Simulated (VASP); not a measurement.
A run of VASP 6.6.1:

Contents of INCAR:

```
  PREC = Accurate
  ENCUT = 520
  EDIFF = 1E-6
  ISMEAR = 0
  SIGMA = 0.1
  LREAL = F
  LASPH = T
  NELM = 100
  ALGO = Fast
  ISIF = 2
  LWAVE = F
  LCHARG = F
  GGA = PE
  IVDW = 12
  NBANDS = 26
```

KPOINTS

```
regular mesh
0
Gamma
  10 10 10
```

File POSCAR:

```
LiAg3
1.0
    4.0006167201      0.0000000000      0.0000000000
    0.0000000000      4.0006167201      0.0000000000
    0.0000000000      0.0000000000      4.0006167201
Li Ag
1 3
Direct
    0.0000000000      0.0000000000      0.0000000000
    0.0000000000      0.5000000000      0.5000000000
    0.5000000000      0.0000000000      0.5000000000
    0.5000000000      0.5000000000      0.0000000000
```

Potentials or basis: VASP PAW PBE potentials, release 64 (Li_sv, Ag).

Launch:

```sh
$ cat potpaw_PBE.64/Li_sv/POTCAR potpaw_PBE.64/Ag/POTCAR > POTCAR
$ mpirun -np 1 vasp_std > vasp.out
```

Hardware: 1 thread of Intel(R) Xeon(R) 6975P-C (Granite Rapids), with other jobs on the host.

How long does it take, and how much memory?

Run time: 47 s on 1 thread of Intel(R) Xeon(R) 6975P-C (Granite Rapids), with other jobs on the host, peak memory 0.21 GiB. Counts: scf iterations 17, k points 56.
